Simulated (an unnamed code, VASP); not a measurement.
## SiNi3: VASP beside the unnamed code

Aim: how closely do two programs agree when they are given the same cell, functional and k mesh?

Program: the unnamed code. Level of theory: plane waves, with VASP 6.6.1 beside it; single point at PBE. Results are calculated unless marked as measured.

The database entry behind the starting cell differs from later determinations by our own check (an axis about 0.9 % long against later determinations), so it need not match the best structure at ambient conditions.

**1. The starting structure**

The structure is cubic, space group Pm-3m (No. 221). Conventional cell: a = 3.542 Å, b = 3.542 Å, c = 3.542 Å, α = 90.00°, β = 90.00°, γ = 90.00°. Ni has 8 Ni at 2.50 Å and 4 Si at 2.50 Å nearest. Si has 12 Ni at 2.50 Å nearest. Farther neighbours are not listed.

**2. VASP: single point, PBE**

A single point gives forces, pressure and levels at one fixed geometry, so differences don't come from the geometry; what else differs is listed under the comparison.

Lines of VASP's logs that name or quote its potential files are left out.

The input, INCAR:

```
SYSTEM = SiNi3
PREC = Accurate
ENCUT = 400
EDIFF = 1E-06
NELM = 100
ISMEAR = -1
SIGMA = 0.05
LREAL = .FALSE.
ALGO = Normal
GGA = PE
ISPIN = 2
MAGMOM = 1 1 1 0
LMAXMIX = 4
LORBIT = 11
LWAVE = .FALSE.
LCHARG = .FALSE.
KPAR = 2
ISIF = 2
```

The input, POSCAR:

```
SiNi3
1.0
    3.5420000000      0.0000000000      0.0000000000
    0.0000000000      3.5420000000      0.0000000000
    0.0000000000      0.0000000000      3.5420000000
Ni Si
3 1
Direct
    0.5000000000      0.5000000000      0.0000000000
    0.5000000000      0.0000000000      0.5000000000
    0.0000000000      0.5000000000      0.5000000000
    0.0000000000      0.0000000000      0.0000000000
```

The input, KPOINTS:

```
Automatic mesh
0
Gamma
8 8 8
0 0 0
```

The projector-augmented-wave data sets are Ni and Si (PBE family, release 64).

The run is started by

```bash
mpirun -np 2 vasp_std
```

Numbers of over 12 decimals in the logs are rounded to 6 here.

Log:

```text
[banner, memory and clock lines left out]
running    2 mpi-ranks, on    1 nodes
 distrk:  each k-point on    1 cores,    2 groups
 distr:  one band on    1 cores,    1 groups

 POSCAR found type information on POSCAR NiSi
 POSCAR found :  2 types and       4 ions
 LDA part: xc-table for (Slater+PW92), standard interpolation
 POSCAR, INCAR and KPOINTS ok, starting setup
 FFT: planning ... GRIDC
 FFT: planning ... GRID_SOFT
 FFT: planning ... GRID
 WAVECAR not read
 entering main loop
       N       E                     dE             d eps       ncg     rms          rms(c)
DAV:   1     0.175394502937E+03    0.17539E+03   -0.12862E+04  3220   0.158E+03
DAV:   2    -0.184496942449E+02   -0.19384E+03   -0.18498E+03  3220   0.317E+02
DAV:   3    -0.269631472009E+02   -0.85135E+01   -0.82052E+01  3766   0.890E+01
DAV:   4    -0.271115764948E+02   -0.14843E+00   -0.14829E+00  3568   0.103E+01
DAV:   5    -0.271166241885E+02   -0.50477E-02   -0.50473E-02  3961   0.183E+00    0.198E+01
DAV:   6    -0.275721488822E+02   -0.45552E+00   -0.44590E+01  3695   0.115E+02    0.191E+01
DAV:   7    -0.236972626917E+02    0.38749E+01   -0.14343E+01  3670   0.647E+01    0.388E+00
DAV:   8    -0.236776720347E+02    0.19591E-01   -0.60125E-01  3447   0.553E+00    0.159E+00
DAV:   9    -0.236637385052E+02    0.13934E-01   -0.29284E-02  4322   0.231E+00    0.673E-01
DAV:  10    -0.236626700949E+02    0.10684E-02   -0.22534E-03  4106   0.440E-01    0.403E-01
DAV:  11    -0.236615656185E+02    0.11045E-02   -0.70515E-04  4663   0.385E-01    0.975E-02
DAV:  12    -0.236616306538E+02   -0.65035E-04   -0.24415E-04  4048   0.155E-01    0.473E-02
DAV:  13    -0.236616269342E+02    0.37196E-05   -0.14254E-05  3952   0.453E-02    0.226E-02
DAV:  14    -0.236616233606E+02    0.35736E-05   -0.51279E-06  3562   0.184E-02    0.107E-02
DAV:  15    -0.236616220179E+02    0.13427E-05   -0.12467E-06  2196   0.132E-02    0.391E-03
DAV:  16    -0.236616215717E+02    0.44620E-06   -0.43174E-07  1904   0.563E-03
   1 F= -.23661622E+02 E0= -.23652386E+02  d E =-.184712E-01  mag=     0.0001
```

OUTCAR, selected parts (step 2):

```text
ion  position               nearest neighbor table
   1  0.500  0.500  0.000-   2 2.50   3 2.50   4 2.50   2 2.50   3 2.50   2 2.50   4 2.50   2 2.50
                             3 2.50   4 2.50   3 2.50   4 2.50
   2  0.500  0.000  0.500-   1 2.50   3 2.50   4 2.50   1 2.50   4 2.50   1 2.50   3 2.50   1 2.50
                             3 2.50   4 2.50   4 2.50   3 2.50
   3  0.000  0.500  0.500-   1 2.50   2 2.50   4 2.50   1 2.50   4 2.50   2 2.50   4 2.50   4 2.50
                             1 2.50   2 2.50   1 2.50   2 2.50
   4  0.000  0.000  0.000-   1 2.50   2 2.50   3 2.50   2 2.50   3 2.50   1 2.50   3 2.50   3 2.50
                             1 2.50   2 2.50   2 2.50   1 2.50

  LATTYP: Found a simple cubic cell.
 ALAT       =     3.5420000000

 Subroutine GETGRP returns: Found 48 space group operations
 (whereof 48 operations were pure point group operations)

The static configuration has the point symmetry O_h .

 Found     35 irreducible k-points:

   k-points           NKPTS =     35   k-points in BZ     NKDIM =     35   number of bands    NBANDS=     23

   dimension x,y,z NGX =    24 NGY =   24 NGZ =   24
   dimension x,y,z NGXF=    48 NGYF=   48 NGZF=   48

   ENCUT  =  400.0 eV  29.40 Ry    5.42 a.u.   5.78  5.78  5.78*2*pi/ulx,y,z

   NELECT =      34.0000    total number of electrons

 k-points in reciprocal lattice and weights: Automatic mesh
   0.00000000  0.00000000  0.00000000       0.002
   0.12500000  0.00000000  0.00000000       0.012
   0.25000000  0.00000000  0.00000000       0.012
   0.37500000  0.00000000  0.00000000       0.012
   0.50000000  0.00000000  0.00000000       0.006
   0.12500000  0.12500000  0.00000000       0.023
   0.25000000  0.12500000  0.00000000       0.047
   0.37500000  0.12500000  0.00000000       0.047
   0.50000000  0.12500000  0.00000000       0.023
[...]
0.50000000  0.50000000  0.37500000       0.012
   0.50000000  0.50000000  0.50000000       0.002

 average (electrostatic) potential at core
       1 -81.0796       2 -81.0796       3 -81.0796       4 -79.5767

 E-fermi :  10.2040

 spin component 1
 k-point     1 :       0.0000    0.0000    0.0000
  band No.  band energies     occupation
    ...
     12       9.3576      1.00000
     13       9.3576      1.00000
     14       9.6226      0.99999
     15       9.6226      0.99999
     16       9.9230      0.99638
     17      10.2248      0.39735
     18      10.2248      0.39735
     19      10.2248      0.39735
     20      14.7534      0.00000
     21      16.3937      0.00000
    ...

 k-point     2 :       0.1250    0.0000    0.0000
  band No.  band energies     occupation
    ...
     12       9.4636      1.00000
     13       9.4636      1.00000
     14       9.6153      0.99999
     15       9.6251      0.99999
     16       9.8520      0.99912
     17      10.2249      0.39670
     18      10.5830      0.00051
     19      10.5830      0.00051
     20      15.0978      0.00000
     21      16.3638      0.00000
    ...

 k-point     3 :       0.2500    0.0000    0.0000
  band No.  band energies     occupation
    ...
     12       9.3174      1.00000
     13       9.3174      1.00000
     14       9.4154      1.00000
     15       9.5779      1.00000
     16       9.6962      0.99996
     17      10.2253      0.39473
     18      11.5509      0.00000
     19      11.5509      0.00000
     20      15.2661      0.00000
     21      16.2798      0.00000
    ...

 k-point     4 :       0.3750    0.0000    0.0000
  band No.  band energies     occupation
    ...
     12       9.0722      1.00000
     13       9.0722      1.00000
     14       9.1348      1.00000
     15       9.2994      1.00000
     16       9.6799      0.99997
     17      10.2258      0.39268
     18      12.7814      0.00000
     19      12.7814      0.00000
     20      15.2209      0.00000
     21      16.1755      0.00000
    ...

 k-point     5 :       0.5000    0.0000    0.0000
  band No.  band energies     occupation
    ...
     12       8.9478      1.00000
     13       8.9478      1.00000
     14       8.9847      1.00000
     15       9.1175      1.00000
     16       9.6839      0.99997
     17      10.2259      0.39211
     18      13.6889      0.00000
     19      13.6889      0.00000
     20      15.1770      0.00000
     21      15.4004      0.00000
    ...

 k-point     6 :       0.1250    0.1250    0.0000
  band No.  band energies     occupation
    ...
     13       9.4459      1.00000
     14       9.5213      1.00000
     15       9.7035      0.99996
     16       9.7781      0.99980
     17      10.1387      0.78683
     18      10.5671      0.00070
     19      10.9705      0.00000
     20      15.5060      0.00000
     21      16.8484      0.00000
     22      17.1538      0.00000
    ...

  Total       -1.7675851     -1.7675851     -1.7675851      0.0000000      0.0000000      0.0000000
  in kB      -63.7301947    -63.7301947    -63.7301947      0.0000000      0.0000000      0.0000000
  external PRESSURE =     -63.7301947 kB  Pullay stress =       0.0000000 kB

  energy-cutoff  :      400.00
  volume of cell :       44.44
      direct lattice vectors                 reciprocal lattice vectors
     3.542000000  0.000000000  0.000000000     0.282326369  0.000000000  0.000000000
     0.000000000  3.542000000  0.000000000     0.000000000  0.282326369  0.000000000
     0.000000000  0.000000000  3.542000000     0.000000000  0.000000000  0.282326369

 POSITION                                       TOTAL-FORCE (eV/Angst)
 -----------------------------------------------------------------------------------
      1.77100      1.77100      0.00000         0.000000      0.000000      0.000000
      1.77100      0.00000      1.77100         0.000000      0.000000      0.000000
      0.00000      1.77100      1.77100         0.000000      0.000000      0.000000
      0.00000      0.00000      0.00000         0.000000      0.000000      0.000000
 -----------------------------------------------------------------------------------
    total drift:                                0.000000     -0.000000     -0.000000

  FREE ENERGIE OF THE ION-ELECTRON SYSTEM (eV)
  ---------------------------------------------------
  free  energy   TOTEN  =       -23.6616215717 eV

  energy  without entropy=      -23.6431503737  energy(sigma->0) =      -23.65238597

 total charge
# of ion       s       p       d       tot
------------------------------------------
    1        0.471   0.539   8.391   9.401
    2        0.471   0.539   8.391   9.401
    3        0.471   0.539   8.391   9.401
    4        0.730   0.804   0.000   1.534
--------------------------------------------------
tot          2.144   2.420  25.174  29.738

 magnetization (x)
# of ion       s       p       d       tot
------------------------------------------
    1       -0.000  -0.000   0.000   0.000
    2       -0.000  -0.000   0.000   0.000
    3       -0.000  -0.000   0.000   0.000
    4       -0.000  -0.000   0.000  -0.000
--------------------------------------------------
tot         -0.000  -0.000   0.000   0.000

[... 6 further parts left out ...]
```

The moments of VASP's start collapse, so its state is non-magnetic. LASPH is off, so gradient terms of the non-spherical density inside the spheres are left out; for open d or f shells this can shift gaps and moments. At this level the cell is under a tension of 6.4 GPa, so at these settings it is away from equilibrium.

**3. The unnamed code: single point, PBE**

The unnamed code runs on its default PAW (the set named soft_2) files.

The same cell, functional, mesh and smearing now go to the unnamed code, which takes its cutoff from its data sets.

The input, input.yaml:

```yaml
crystal:
  lattice:
    - [3.542, 0.0, 0.0]
    - [0.0, 3.542, 0.0]
    - [0.0, 0.0, 3.542]
  atoms:
    - { symbol: Ni, position: [0.5, 0.5, 0.0], spin: 1.0 }
    - { symbol: Ni, position: [0.5, 0.0, 0.5], spin: 1.0 }
    - { symbol: Ni, position: [0.0, 0.5, 0.5], spin: 1.0 }
    - { symbol: Si, position: [0.0, 0.0, 0.0] }
hamiltonian:
  xc: pbe
  pseudopotentials: { kind: paw }
magnetization:
  spin_polarized: true
kpoints:
  mp_grid: { grid: [8, 8, 8] }
scf:
  occupations: { method: fermi_dirac, width: 0.05 }
  n_extra_bands: 5
output:
  forces: true
  stress: true
  eigenvalues: true
```

The run is started by

```bash
dft run input.yaml --threads 2 --pin off --max-ram 4608MiB --backend cpu --events-out ev --progress --plain --runs-dir out
```

Log:

```text
Warning: the band count 34 (scf.n_extra_bands) hosts the net moment |M| = 3.0000 μB (N_el = 58) but caps the reachable moment at 2·n_bands − N_el = 10.0000 μB, below the 37 bands that the automatic rule leaves for it — a moment growing past the seed, or the majority channel's smearing tail, pins there with fewer empty majority states than that count leaves; raise or omit scf.n_extra_bands unless the cap is intended
scf.n_extra_bands = 5 over 29 filled bands (N_el = 58.0): the run solves 34 bands
Engine: dft, aarch64-unknown-linux-gnu
Pseudopotentials: kind: paw
Pseudopotential: Ni, paw, valence charge 18, recommended cutoff 420 eV (normal), Ni.paw
Pseudopotential: Si, paw, valence charge 4, recommended cutoff 420 eV (normal), Si.paw
Functional definition: PBE
  parameter kappa = 0.804
  parameter beta = 0.066725
  exchange = pbe_x(kappa = kappa, mu = beta*pi^2/3)
  correlation = pbe_c(beta = beta)
Crystal: 4 atoms, lattice volume = 44.437 Å³
Basis set: ecut = 420 eV, 895 PW (Γ), exchange–correlation on 48×48×48 points (8 copies of the dense FFT grid, shifted against one another)
Bands: 34, of which v1, the nominal top of the filled ones, is band 29 counted from 1 (28 counted from 0)
Symmetry: 48 space group operations
Space group: Pm-3m (ITA 221), of the structure as read, at distance tolerance 3.5e-5 Å
Magnetic group: BNS 221.92 (UNI 1594), of the structure as read, at distance tolerance 3.5e-5 Å
k-points: 35 of 512
Non-local potential: Ni, projectors of the file, l = 0: 3, l = 1: 2, l = 2: 3, l = 3: 1
Non-local potential: Si, projectors of the file, l = 0: 2, l = 1: 2, l = 2: 2
PAW form: soft (Blöchl's): semilocal exchange-correlation on the pseudo side does not see the compensation charge
PAW one-centre angular grid: Ni, 590 points (default); XC on 64 Gauss nodes
PAW one-centre angular grid: Si, 110 points (default); XC on 64 Gauss nodes
Initial density: superposition of atomic densities (chi_scale 0.1, normalization cell)
Starting moments: Σ|m| = 3 μB on 3 of 4 sites
Initial wavefunctions: pseudopotential atomic-orbital guess
Functional: x = pbe(κ = 0.804, μ = 0.219515), c = pbe(β = 0.066725)
iter 1 solved again at ethr=1.31e-3 eV; its pass at ethr=3.10e-3 eV (dr2=7.60e-1 eV) is discarded
SCF iter   1: F=—  HF=-18152.962222 eV  |F-HF|=—  |Δ(HF+E_count)|=         —  Δρ=1.12e-1 (↑1.12e-1 ↓7.41e-2)  dr2=7.64e-1  dr2_m=3.36e0  M=0.536 μB ∫|m|=0.791 μB  β_m=0.30  ethr=1.31e-3  ⟨swp⟩=1.0  Hψ=10873  notcnv=0
Mixer restart at iter 1: flushing history
preconditioner: auto → Kerker (q_TF=auto, 2.852 Å⁻¹)  [metal: Δε(μ)=0.008 eV  Ē_g=6.020 eV  σ=0.050 eV  W_gap=0.04  n_scr=18 (ndim 8)  ℏωp=32.5 eV  f_vac=0.000  D(μ)=3.54/eV (n_scr^D=32)]
spin=Collinear: Kerker preconditioning applied to the charge; magnetization (m = ρ↑ − ρ↓) channel mixes plain (no charge-response kernel on spin).
SCF iter   2: F=—  HF=-18153.538137 eV  |F-HF|=—  |Δ(HF+E_count)|=   5.76e-1  Δρ=8.82e-2 (↑6.53e-2 ↓8.82e-2)  dr2=4.68e-1  dr2_m=2.32e0  M=0.302 μB ∫|m|=0.531 μB  β_m=0.65  ethr=1.31e-3  ⟨swp⟩=2.0  Hψ=3640  notcnv=0
SCF iter   3: F=—  HF=-18156.187236 eV  |F-HF|=—  |Δ(HF+E_count)|=    2.65e0  Δρ=3.84e-2 (↑2.76e-2 ↓3.84e-2)  dr2=3.08e-1  dr2_m=4.19e-1  M=0.173 μB ∫|m|=0.326 μB  β_m=0.82  ethr=8.08e-4  ⟨swp⟩=3.3  Hψ=4926  notcnv=0  defer=10
SCF iter   4: F=—  HF=-18156.920320 eV  |F-HF|=—  |Δ(HF+E_count)|=   7.33e-1  Δρ=2.87e-2 (↑1.64e-2 ↓2.87e-2)  dr2=7.08e-1  dr2_m=1.62e-2  M=0.048 μB ∫|m|=0.109 μB  β_m=0.78  ethr=5.31e-4  ⟨swp⟩=3.0  Hψ=4251  notcnv=0  defer=10
SCF iter   5: F=—  HF=-18156.784127 eV  |F-HF|=—  |Δ(HF+E_count)|=   1.36e-1  Δρ=9.81e-3 (↑9.81e-3 ↓2.47e-3)  dr2=1.82e-2  dr2_m=1.25e-2  M=0.049 μB ∫|m|=0.090 μB  β_m=0.89  ethr=5.31e-4  ⟨swp⟩=3.0  Hψ=4206  notcnv=0  defer=12
SCF iter   6: F=—  HF=-18156.779234 eV  |F-HF|=—  |Δ(HF+E_count)|=   4.89e-3  Δρ=5.50e-3 (↑3.74e-3 ↓5.50e-3)  dr2=2.49e-2  dr2_m=4.19e-4  M=-0.002 μB ∫|m|=0.003 μB  β_m=0.95  ethr=3.13e-5  ⟨swp⟩=2.1  Hψ=4211  notcnv=0  defer=12
SCF iter   7: F=—  HF=-18156.782398 eV  |F-HF|=—  |Δ(HF+E_count)|=   3.16e-3  Δρ=4.33e-4 (↑4.33e-4 ↓1.86e-4)  dr2=6.82e-5  dr2_m=3.17e-5  M=-0.002 μB ∫|m|=0.002 μB  β_m=0.97  ethr=3.13e-5  ⟨swp⟩=2.0  Hψ=3834  notcnv=0  defer=12
SCF iter   8: F=—  HF=-18156.782370 eV  |F-HF|=—  |Δ(HF+E_count)|=   2.82e-5  Δρ=6.49e-5 (↑6.49e-5 ↓4.43e-5)  dr2=2.70e-6  dr2_m=6.71e-7  M=-0.001 μB ∫|m|=0.001 μB  β_m=0.99  ethr=1.18e-7  ⟨swp⟩=2.2  Hψ=3815  notcnv=0  defer=12
SCF iter   9: F=—  HF=-18156.782369 eV  |F-HF|=—  |Δ(HF+E_count)|=   8.13e-7  Δρ=2.02e-5 (↑1.12e-5 ↓2.02e-5)  dr2=2.93e-7  dr2_m=3.93e-8  M=-0.000 μB ∫|m|=0.000 μB  β_m=0.99  ethr=4.66e-9  ⟨swp⟩=2.1  Hψ=3806  notcnv=0  defer=12
SCF iter  10: F=—  HF=-18156.782369 eV  |F-HF|=—  |Δ(HF+E_count)|=   1.60e-8  Δρ=7.13e-6 (↑7.13e-6 ↓2.11e-6)  dr2=2.59e-8  dr2_m=4.36e-9  M=-0.000 μB ∫|m|=0.000 μB  β_m=1.00  ethr=5.05e-10  ⟨swp⟩=2.0  Hψ=3730  notcnv=0  defer=12
SCF iter  11: F=—  HF=-18156.782369 eV  |F-HF|=—  |Δ(HF+E_count)|=   1.22e-9  Δρ=3.79e-6 (↑3.79e-6 ↓2.57e-6)  dr2=1.41e-8  dr2_m=1.70e-10  M=-0.000 μB ∫|m|=0.000 μB  β_m=1.00  ethr=4.47e-11  ⟨swp⟩=1.9  Hψ=3096  notcnv=0  defer=12
SCF iter  12: F=-18156.782369 eV  HF=-18156.782369 eV  |F-HF|=5.82e-11  |Δ(HF+E_count)|=  1.64e-10  Δρ=3.12e-7 (↑3.12e-7 ↓1.88e-7)  dr2=6.98e-11  dr2_m=1.80e-12  M=-0.000 μB ∫|m|=0.000 μB  ethr=2.43e-11  ⟨swp⟩=2.8  Hψ=8001  notcnv=0
SCF 1 converged in 12 iterations: F = -18156.782369 eV  dr2 = 6.98e-11
  greatest PAW one-centre occupation: 1.001 electrons in one spin orbital (limit 2), on the Ni atom at site 0 (counted from 0), in its partial waves of l = 1
WARN: the starting moments were not kept: the SCF closed with an absolute magnetisation of 4.5e-6 μB, where they sum to 3 μB in size (3 sites). That is at most 0.1 of that sum. Measured as dr2_m measures the in/out step, that magnetisation stands 1.4e-11 eV from none, at or under the dr2_threshold of 1.0e-7 eV: it is no larger than a step whose dr2_m would equal this threshold. The system may hold no moment; this SCF [...]
SCF converged after 12 iterations
Magnetization: -0.0000 μB (29.0000 up, 29.0000 down)
Absolute magnetization: 0.0000 μB (∫|ρ↑−ρ↓|, with the PAW one-centre terms)
Spin contamination: 0.0000 ħ² per cell (⟨S²⟩ above its minimum at these occupations)
Per-site moments (μB) at R_I (Å): [(-1.1650155739360948e-6, 1.033136), (-1.1650155741947558e-6, 1.033136), (-1.1650155740972394e-6, 1.033136), (1.9401318846138692e-7, 1.033136)]
Free energy (F): -18156.782369 eV
Harris-Foulkes:  -18156.782369 eV  (|F-HF|=5.82e-11)
Internal energy: -18156.763394 eV  (E = F + TS)
E sigma→0 (E₀):  -18156.772882 eV
Entropy (-TS):   -0.018975 eV (-4.744 meV/atom)
Fermi energy:    16.859490 eV
--- Per-component energies (eV) ---
  E_band       = -877.863762
  E_kinetic    = 893.175513
  E_local      = -11767.176636  (includes V_loc(G=0)·N_el)
  E_nonlocal   = 1932.720637
  E_hartree    = 5012.708832
  E_xc         = -311.878690
  E_vxc        = -378.003771  (∫ρ·V_xc dr)
  E_paw        = -5404.747603  (= ΣΔE_a)
  E_vpaw       = -1583.997334  (= ΣTr[D̂ρ^β])
  E_aug_tail   = 0.001307  (compensation charges beyond the density's cutoff)
  E_ewald      = -8511.566755
  E_smearing   = -0.018975  (= −TS)
  E_closure    = 0.000000  (closes the sum)
  Σ components = -18156.782369   (vs F -18156.782369, Δ=0.00e0)
--- Forces (eV/Å), atoms counted from 1 ---
  atom   1  Ni    -0.00000000    -0.00000000    -0.00000000
  atom   2  Ni    -0.00000000    -0.00000000    -0.00000000
  atom   3  Ni     0.00000000    -0.00000000    -0.00000000
  atom   4  Si    -0.00000000    -0.00000000    -0.00000000
  max |Σ_I F_I| component: 9.18e-29 eV/Å
--- Stress (GPa, compression-positive) ---
       -6.016253       0.000000       0.000000
        0.000000      -6.016253       0.000000
        0.000000       0.000000      -6.016253
  P = ⅓ Tr σ = -6.0163 GPa (-60.163 kbar)
--- Band table (eV; the first three rows and the last of 70) ---
  k-point 0 ↑: bands = [... 25 lower, 16.2563, 16.2563, 16.5752, 16.8864, 16.8864, 16.8864, 21.3661, 23.0071, ... 1 higher]
  k-point 1 ↑: bands = [... 25 lower, 16.2446, 16.2587, 16.5033, 16.8865, 17.2256, 17.2256, 21.7085, 22.9778, ... 1 higher]
  k-point 2 ↑: bands = [... 25 lower, 16.0432, 16.2162, 16.3396, 16.8870, 18.1815, 18.1815, 21.8685, 22.8960, ... 1 higher]
  k-point 34 ↓: bands = [... 25 lower, 15.6683, 15.6683, 16.4261, 16.6592, 16.6592, 16.6592, 17.9409, 20.7083, ... 1 higher]
```

It took 10 s on 2 threads of Arm Neoverse N1, shared host; peak memory 0.41 GiB; 19 s of CPU time.

The run ends at a pressure of -6.02 GPa.

**4. Side by side**

Known differences besides the potentials themselves: the data sets hold 58 valence electrons in the unnamed code (default PAW (the set named soft_2) files) and 34 in VASP; the cutoff is 420 eV in the unnamed code and 400 eV in VASP; VASP leaves aspherical gradient terms in its spheres out (LASPH is not set), the unnamed code keeps them. Total energies have different zeros and are not compared.

Compared:

| quantity | unnamed code | VASP | difference |
| --- | --- | --- | --- |
| pressure (GPa) | -6.02 | -6.37 | +0.36 |

**5. Outcome**

| Quantity | Value |
| --- | --- |
| difference in pressure (single point, PBE) | 0.36 GPa |

What this shows: The difference in pressure is 0.36 GPa (single point, PBE), within the 1 GPa picked in this series as the mark of a large difference. How closely two codes agree says nothing of how well the functional describes the real material.

[Lines on the potential files, build, host, timing and source positions are cut from VASP's logs without a mark.]

[Logs are printed without paths, hosts, clocks, repeated set-up lines and the standing remarks that a program may print on its own settings, such as how far it seeks lower states.]

[Hosts, paths, dates, database ids (printed as entryN), source tags and the programs' standing remarks are cut or masked in the printed files.]
